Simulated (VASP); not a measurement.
Write the native input for VASP 6.6.1 that does the following.

```yaml
Task: electric field gradients
Functional: PBE
Potentials_or_basis: VASP PAW PBE potentials, release 64 (Sb, B, N)
Cutoff: 520 eV
k_mesh: 3 × 3 × 3
Occupations: fermi-dirac, width 0.01 eV
Spin: no spin polarisation
Dipole_correction: no
Further_INCAR_settings: LREAL = Auto; ALGO = Fast; EDIFF = 1e-08; NBANDS = 97
```

The structure of B17SbN18 (a cell with a defect) lies in POSCAR:

```
B17SbN18
1.0
    7.4947200000      0.0000000000      0.0000000000
   -3.7473600000      6.4906179144      0.0000000000
    0.0000000000      0.0000000000      6.6357000000
Sb B N
1 17 18
Direct
    0.1111111111      0.2222222222      0.2500000000
    0.1111111111      0.5555555556      0.2500000000
    0.1111111111      0.8888888889      0.2500000000
    0.4444444444      0.2222222222      0.2500000000
    0.4444444444      0.5555555556      0.2500000000
    0.4444444444      0.8888888889      0.2500000000
    0.7777777778      0.2222222222      0.2500000000
    0.7777777778      0.5555555556      0.2500000000
    0.7777777778      0.8888888889      0.2500000000
    0.2222222222      0.1111111111      0.7500000000
    0.2222222222      0.4444444444      0.7500000000
    0.2222222222      0.7777777778      0.7500000000
    0.5555555556      0.1111111111      0.7500000000
    0.5555555556      0.4444444444      0.7500000000
    0.5555555556      0.7777777778      0.7500000000
    0.8888888889      0.1111111111      0.7500000000
    0.8888888889      0.4444444444      0.7500000000
    0.8888888889      0.7777777778      0.7500000000
    0.1111111111      0.2222222222      0.7500000000
    0.1111111111      0.5555555556      0.7500000000
    0.1111111111      0.8888888889      0.7500000000
    0.4444444444      0.2222222222      0.7500000000
    0.4444444444      0.5555555556      0.7500000000
    0.4444444444      0.8888888889      0.7500000000
    0.7777777778      0.2222222222      0.7500000000
    0.7777777778      0.5555555556      0.7500000000
    0.7777777778      0.8888888889      0.7500000000
    0.2222222222      0.1111111111      0.2500000000
    0.2222222222      0.4444444444      0.2500000000
    0.2222222222      0.7777777778      0.2500000000
    0.5555555556      0.1111111111      0.2500000000
    0.5555555556      0.4444444444      0.2500000000
    0.5555555556      0.7777777778      0.2500000000
    0.8888888889      0.1111111111      0.2500000000
    0.8888888889      0.4444444444      0.2500000000
    0.8888888889      0.7777777778      0.2500000000
```

These files were run (other wordings do the same):

INCAR

```
PREC = Accurate ; ENCUT = 520
EDIFF = 1E-8 ; ISMEAR = -1
SIGMA = 0.01 ; LREAL = Auto
LASPH = True ; NELM = 100
ALGO = Fast ; ISIF = 2
LWAVE = False ; LCHARG = False
GGA = PE ; LEFG = True
NBANDS = 97
```

KPOINTS

```
regular mesh
0
Gamma
  3 3 3
```

Potentials or basis: VASP PAW PBE potentials, release 64 (Sb, B, N).

Command:

```sh
$ cat potpaw_PBE.64/Sb/POTCAR potpaw_PBE.64/B/POTCAR potpaw_PBE.64/N/POTCAR > POTCAR
$ mpirun -np 1 vasp_std > vasp.out
```

It gave:

```
Pressure               : 43.7 GPa
Largest force          : 48.252 eV/Å
Band gap on the k mesh : none (metal or under the smearing width)
```

Caveat: the pressure on the cell as given is tens of GPa.

Run time: 6 min on 1 thread of Intel(R) Xeon(R) Platinum 8375C CPU @ 2.90GHz (Ice Lake) (shared host), peak memory 0.46 GiB.
